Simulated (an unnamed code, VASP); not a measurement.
# Al2ZnTe4 (I-4) in two plane-wave programs, part 2 of 2

Aim: how closely do two programs agree when they are given the same cell, functional and k mesh? The cell is taken from a series of runs on this material, whose earlier steps may have relaxed, scaled, displaced or heated it; both programs get it as it stands.

VASP 6.6.1 and the unnamed code.

So far: The starting structure; the unnamed code: relaxation of cell and atoms, r2SCAN.

**3. VASP: relaxation of cell and atoms, r2SCAN**

Level of this step: r2SCAN; plane waves and PAW (Al, Zn, Te) (VASP).

The same cell, functional, mesh and smearing now go to VASP, with its own data sets.

Lines of VASP's logs that name or quote its potential files are left out.

INCAR reads:

```
SYSTEM = Al2ZnTe4
PREC = Accurate
ENCUT = 550
EDIFF = 1E-07
NELM = 120
ISMEAR = -1
SIGMA = 0.01
LREAL = .FALSE.
ALGO = Normal
METAGGA = R2SCAN
LASPH = .TRUE.
NBANDS = 28
LORBIT = 11
LWAVE = .FALSE.
LCHARG = .FALSE.
ISIF = 3
IBRION = 2
NSW = 80
EDIFFG = -0.005
GGA_COMPAT = .FALSE.
NELMIN = 4
EFERMI = MIDGAP
LMIXTAU = .TRUE.
KPAR = 2
```

POSCAR reads:

```
Al2ZnTe4
1.0
   -3.0163310000      3.0163310000      5.9526560000
    3.0163310000     -3.0163310000      5.9526560000
    3.0163310000      3.0163310000     -5.9526560000
Al Zn Te
2 1 4
Direct
    0.2500000000      0.7500000000      0.5000000000
    0.5000000000      0.5000000000      0.0000000000
    0.0000000000      0.0000000000      0.0000000000
    0.6273148273      0.1318844518      0.0229964815
    0.3956816542      0.3726851727      0.5045696245
    0.8681156322      0.8911121137      0.4954303755
    0.1088879703      0.6043183458      0.9770035185
```

KPOINTS reads:

```
Automatic mesh
0
Gamma
6 6 6
0 0 0
```

The projector-augmented-wave data sets are Al, Zn and Te (PBE family, release 64).

Command:

```bash
$ mpirun -np 2 vasp_std
```

Numbers of over 12 decimals in the logs are rounded to 6 here.

The log of the run:

```text
[banner, memory and clock lines left out]
running    2 mpi-ranks, on    1 nodes
 distrk:  each k-point on    1 cores,    2 groups
 distr:  one band on    1 cores,    1 groups

 POSCAR found type information on POSCAR AlZnTe
 POSCAR found :  3 types and       7 ions
|                                                                             |
|               ----> ADVICE to this user running VASP <----                  |
|                                                                             |
|     You enforced a specific xc type in the INCAR file but a different       |
|     [... a line on the potential file left out ...]
|     I HOPE YOU KNOW WHAT YOU ARE DOING!                                     |
|                                                                             |

 LDA part: xc-table for (None), standard interpolation
 POSCAR, INCAR and KPOINTS ok, starting setup
 FFT: planning ... GRIDC
 FFT: planning ... GRID_SOFT
 FFT: planning ... GRID
 WAVECAR not read
 entering main loop
       N       E                     dE             d eps       ncg     rms          rms(c)
DAV:   1     0.115195514495E+03    0.11520E+03   -0.17381E+04  2016   0.139E+03
DAV:   2    -0.113949557314E+03   -0.22915E+03   -0.22145E+03  2372   0.256E+02
DAV:   3    -0.133558970782E+03   -0.19609E+02   -0.19482E+02  2424   0.778E+01
DAV:   4    -0.134009242086E+03   -0.45027E+00   -0.44986E+00  2504   0.121E+01
DAV:   5    -0.134021610249E+03   -0.12368E-01   -0.12368E-01  2736   0.194E+00    0.104E+01
DAV:   6    -0.129813155143E+03    0.42085E+01   -0.22036E+00  2436   0.279E+01    0.834E+00
DAV:   7    -0.127239236975E+03    0.25739E+01   -0.11322E+00  2236   0.988E+00    0.334E+00
DAV:   8    -0.127883438959E+03   -0.64420E+00   -0.76134E-01  2268   0.583E+00    0.112E+00
DAV:   9    -0.128047616580E+03   -0.16418E+00   -0.13007E-01  2184   0.238E+00    0.738E-01
DAV:  10    -0.128064139204E+03   -0.16523E-01   -0.30671E-02  2156   0.141E+00    0.320E-01
DAV:  11    -0.128064797940E+03   -0.65874E-03   -0.10634E-02  2256   0.809E-01    0.204E-01
DAV:  12    -0.128067057855E+03   -0.22599E-02   -0.31370E-03  2192   0.430E-01    0.100E-01
DAV:  13    -0.128068490663E+03   -0.14328E-02   -0.10833E-03  2236   0.257E-01    0.351E-02
DAV:  14    -0.128068471840E+03    0.18822E-04   -0.40311E-04  2144   0.185E-01    0.893E-03
DAV:  15    -0.128068604907E+03   -0.13307E-03   -0.28168E-04  2124   0.141E-01    0.985E-03
DAV:  16    -0.128068677369E+03   -0.72463E-04   -0.58983E-05  2176   0.726E-02    0.591E-03
DAV:  17    -0.128068685102E+03   -0.77321E-05   -0.54459E-06  2276   0.268E-02    0.194E-03
DAV:  18    -0.128068685769E+03   -0.66743E-06   -0.70394E-07  2336   0.609E-03    0.730E-04
DAV:  19    -0.128068685701E+03    0.68106E-07   -0.13004E-07  1604   0.325E-03
   1 F= -.12806869E+03 E0= -.12806869E+03  d E =-.128069E+03
[... from here on, the cycles between the ionic steps are left out ...]
   2 F= -.12806883E+03 E0= -.12806883E+03  d E =-.142137E-03
   3 F= -.12806884E+03 E0= -.12806884E+03  d E =-.151306E-03
   4 F= -.12806883E+03 E0= -.12806883E+03  d E =-.147450E-03
   5 F= -.12806894E+03 E0= -.12806894E+03  d E =-.108296E-03
   6 F= -.12806899E+03 E0= -.12806899E+03  d E =-.153523E-03
   7 F= -.12806903E+03 E0= -.12806903E+03  d E =-.201227E-03
   8 F= -.12806904E+03 E0= -.12806904E+03  d E =-.203042E-03
   9 F= -.12806907E+03 E0= -.12806907E+03  d E =-.334194E-04
 trial-energy change:   -0.000033  1 .order   -0.000033   -0.000043   -0.000022
 step:   2.4117(harm=  2.8153)  dis= 0.00100  next Energy=  -128.069078 (dE=-0.421E-04)
 bond charge predicted
       N       E                     dE             d eps       ncg     rms          rms(c)
DAV:   1    -0.128069092741E+03   -0.23121E-04   -0.13330E-03  2112   0.219E-01    0.343E-02
DAV:   2    -0.128069079240E+03    0.13501E-04   -0.87943E-05  2524   0.114E-01    0.172E-02
DAV:   3    -0.128069078988E+03    0.25194E-06   -0.52247E-06  2408   0.190E-02    0.990E-03
DAV:   4    -0.128069079155E+03   -0.16714E-06   -0.29810E-06  2268   0.125E-02    0.245E-03
DAV:   5    -0.128069080163E+03   -0.10083E-05   -0.13332E-06  2152   0.896E-03    0.184E-03
DAV:   6    -0.128069080266E+03   -0.10316E-06   -0.41482E-07  2080   0.485E-03    0.106E-03
DAV:   7    -0.128069080499E+03   -0.23236E-06   -0.14869E-07  1576   0.308E-03    0.307E-04
DAV:   8    -0.128069080482E+03    0.17050E-07   -0.22548E-08  1092   0.141E-03
  10 F= -.12806908E+03 E0= -.12806908E+03  d E =-.442888E-04
 curvature:  -1.73 expect dE=-0.334E-05 dE for cont linesearch -0.846E-06
 trial: gam=-0.07793 g(F)=  0.174E-05 g(S)=  0.185E-06 ort = 0.453E-05 (trialstep = 0.158E+01)
 search vector abs. value=  0.148E-05
 reached required accuracy - stopping structural energy minimisation
```

OUTCAR, selected parts (step 3):

```text
ion  position               nearest neighbor table
   1  0.250  0.750  0.500-   6 2.64   5 2.64   4 2.64   7 2.64
   2  0.500  0.500  0.000-   7 2.63   5 2.63   4 2.63   6 2.63
   3  0.000  0.000  0.000-   7 2.67   5 2.67   4 2.67   6 2.67
   4  0.627  0.132  0.023-   2 2.63   1 2.64   3 2.67
   5  0.396  0.373  0.505-   2 2.63   1 2.64   3 2.67
   6  0.868  0.891  0.495-   2 2.63   1 2.64   3 2.67
   7  0.109  0.604  0.977-   2 2.63   1 2.64   3 2.67

  LATTYP: Found a body centered tetragonal cell.
 ALAT       =     6.0326620000
 C/A-ratio  =     1.9734757227

 Subroutine GETGRP returns: Found  4 space group operations
 (whereof  4 operations were pure point group operations)

The static configuration has the point symmetry S_4 .

 Found     36 irreducible k-points:

   k-points           NKPTS =     36   k-points in BZ     NKDIM =     36   number of bands    NBANDS=     28

   dimension x,y,z NGX =    56 NGY =   56 NGZ =   56
   dimension x,y,z NGXF=   112 NGYF=  112 NGZF=  112

   ENCUT  =  550.0 eV  40.42 Ry    6.36 a.u.  14.00 14.00 14.00*2*pi/ulx,y,z

   NELECT =      42.0000    total number of electrons

 k-points in reciprocal lattice and weights: Automatic mesh
   0.00000000  0.00000000  0.00000000       0.005
   0.16666667  0.00000000  0.00000000       0.037
   0.33333333  0.00000000  0.00000000       0.037
   0.50000000  0.00000000  0.00000000       0.019
   0.16666667  0.16666667  0.00000000       0.037
   0.33333333  0.16666667  0.00000000       0.037
  -0.33333333 -0.16666667  0.50000000       0.037
   0.50000000  0.16666667  0.00000000       0.037
   0.50000000 -0.16666667 -0.33333333       0.037
[...]
-0.33333333 -0.33333333  0.33333333       0.009
   0.50000000  0.50000000  0.50000000       0.005

 average (electrostatic) potential at core
       1 -79.9190       2 -79.9557       3 -40.8412       4 -94.8251       5 -94.8251
       6 -94.8251       7 -94.8251

 E-fermi :   4.5759

 k-point     1 :       0.0000    0.0000    0.0000
  band No.  band energies     occupation
    ...
     17       1.7091      2.00000
     18       1.7091      2.00000
     19       3.4646      2.00000
     20       3.5044      2.00000
     21       3.5044      2.00000
     22       5.6733      0.00000
     23       5.9893      0.00000
     24       6.5320      0.00000
     25       7.9389      0.00000
     26       7.9389      0.00000
    ...

 k-point     2 :       0.1667    0.0000    0.0000
  band No.  band energies     occupation
    ...
     17       1.6850      2.00000
     18       1.8096      2.00000
     19       2.7990      2.00000
     20       3.2825      2.00000
     21       3.4125      2.00000
     22       6.2001      0.00000
     23       6.4409      0.00000
     24       6.8158      0.00000
     25       7.3247      0.00000
     26       7.7225      0.00000
    ...

 k-point     3 :       0.3333    0.0000    0.0000
  band No.  band energies     occupation
    ...
     17       1.7132      2.00000
     18       1.8949      2.00000
     19       2.2586      2.00000
     20       2.8249      2.00000
     21       3.2221      2.00000
     22       6.5896      0.00000
     23       6.9829      0.00000
     24       7.2958      0.00000
     25       7.3726      0.00000
     26       7.7039      0.00000
    ...

  Total       -0.0001033     -0.0001033      0.0051789     -0.0000046      0.0000000      0.0000000
  in kB       -0.0007615     -0.0007615      0.0381840     -0.0000339      0.0000000      0.0000000
  external PRESSURE =       0.0122203 kB  Pullay stress =       0.0000000 kB

  energy-cutoff  :      550.00
  volume of cell :      217.30
      direct lattice vectors                 reciprocal lattice vectors
    -3.022054737  3.022053226  5.948377344    -0.000000041  0.165450387  0.084056537
     3.022054737 -3.022053226  5.948377344     0.165450387  0.000000041  0.084056537
     3.022053226  3.022054737 -5.948377344     0.165450345  0.165450428  0.000000000

 POSITION                                       TOTAL-FORCE (eV/Angst)
 -----------------------------------------------------------------------------------
      3.02205      0.00000      2.97419        -0.000000     -0.000000      0.000000
      0.00000      0.00000      5.94838        -0.000000     -0.000000      0.000000
     -0.00000      0.00000      0.00000         0.000000     -0.000000     -0.000000
     -1.43221      1.56421      4.37928         0.000627     -0.002617      0.001337
      1.45784      1.58984      1.56909         0.002617      0.000627     -0.001337
      1.56421      1.43221      7.51747        -0.002617     -0.000627     -0.001337
      4.45426      1.45784     -1.56909        -0.000627      0.002617      0.001337
 -----------------------------------------------------------------------------------
    total drift:                               -0.000058     -0.000042     -0.000292

  FREE ENERGIE OF THE ION-ELECTRON SYSTEM (eV)
  ---------------------------------------------------
  free  energy   TOTEN  =      -128.0690804816 eV

  energy  without entropy=     -128.0690804816  energy(sigma->0) =     -128.06908048

 reached required accuracy - stopping structural energy minimisation

 total charge
# of ion       s       p       d       tot
------------------------------------------
    1        0.399   0.348   0.000   0.747
    2        0.399   0.346   0.000   0.744
    3        0.530   0.410   9.774  10.714
    4        1.365   2.106   0.027   3.498
    5        1.365   2.106   0.027   3.498
    6        1.365   2.106   0.027   3.498
    7        1.365   2.106   0.027   3.498
--------------------------------------------------
tot          6.786   9.529   9.883  26.198

[... 3 further parts left out ...]
```

CONTCAR:

```
Al2ZnTe4
   1.00000000000000
    -3.0220547371597308    3.0220532261832060    5.9483773436622860
     3.0220547371597308   -3.0220532261832060    5.9483773436622860
     3.0220532261832060    3.0220547371597308   -5.9483773436622860
  Al              Zn              Te
     2     1     4
Direct
     0.2500000000000000    0.7500000000000000    0.5000000000000000
     0.5000000000000000    0.5000000000000000    0.0000000000000000
     0.0000000000000000    0.0000000000000000    0.0000000000000000
     0.6269068701106992    0.1311476164486412    0.0218395823589469
     0.3949327122482407    0.3730931298893010    0.5042407463379422
     0.8688524675513586    0.8906920499102984    0.4957592536620579
     0.1093080340897014    0.6050672877517592    0.9781604176410531
```

The run keeps the 4 symmetry operations of its start, so it cannot find a distortion of lower symmetry.

**4. Side by side**

Known differences besides the potentials themselves: VASP keeps PBE cores, the unnamed code makes them for the functional; the data sets hold 82 valence electrons in the unnamed code (on its default PAW (the set named soft_2) files) and 42 in VASP; the cutoff is 500 eV in the unnamed code and 550 eV in VASP; the unnamed code adds a Pulay correction to the stress that steers its cell, VASP none. Total energies have different zeros and are not compared.

Both answers:

| quantity | unnamed code | VASP | difference |
| --- | --- | --- | --- |
| volume (Å³) | 217.38 | 217.30 | +0.04 % |
| edge a after relaxation, in the typed setting (Å) | 7.329 | 7.324 | +0.06 % |

**5. Outcome**

| Quantity | Value |
| --- | --- |
| difference in edge a after relaxation, in the typed setting (relaxation of cell and atoms, r2SCAN) | 0.061 % |

What this shows: The difference in edge a after relaxation, in the typed setting is 0.061 % (relaxation of cell and atoms, r2SCAN), within the 1.2 % picked in this series as the mark of a large difference, as far as the stopping tolerances let one tell. The data sets hold unlike numbers of valence electrons (82 in the unnamed code and 42 in VASP), so part of the differences may come from the potentials. How closely two codes agree says nothing of how well the functional describes the real material.

[Lines on the potential files, build, host, timing and source positions are cut from VASP's logs without a mark.]

[Logs are printed without paths, hosts, clocks, repeated set-up lines and the standing remarks that a program may print on its own settings, such as how far it seeks lower states.]

[Hosts, paths, dates, database ids (printed as entryN), source tags and the programs' standing remarks are cut or masked in the printed files.]

[VASP runs that did not converge can be left out without a line of their own.]
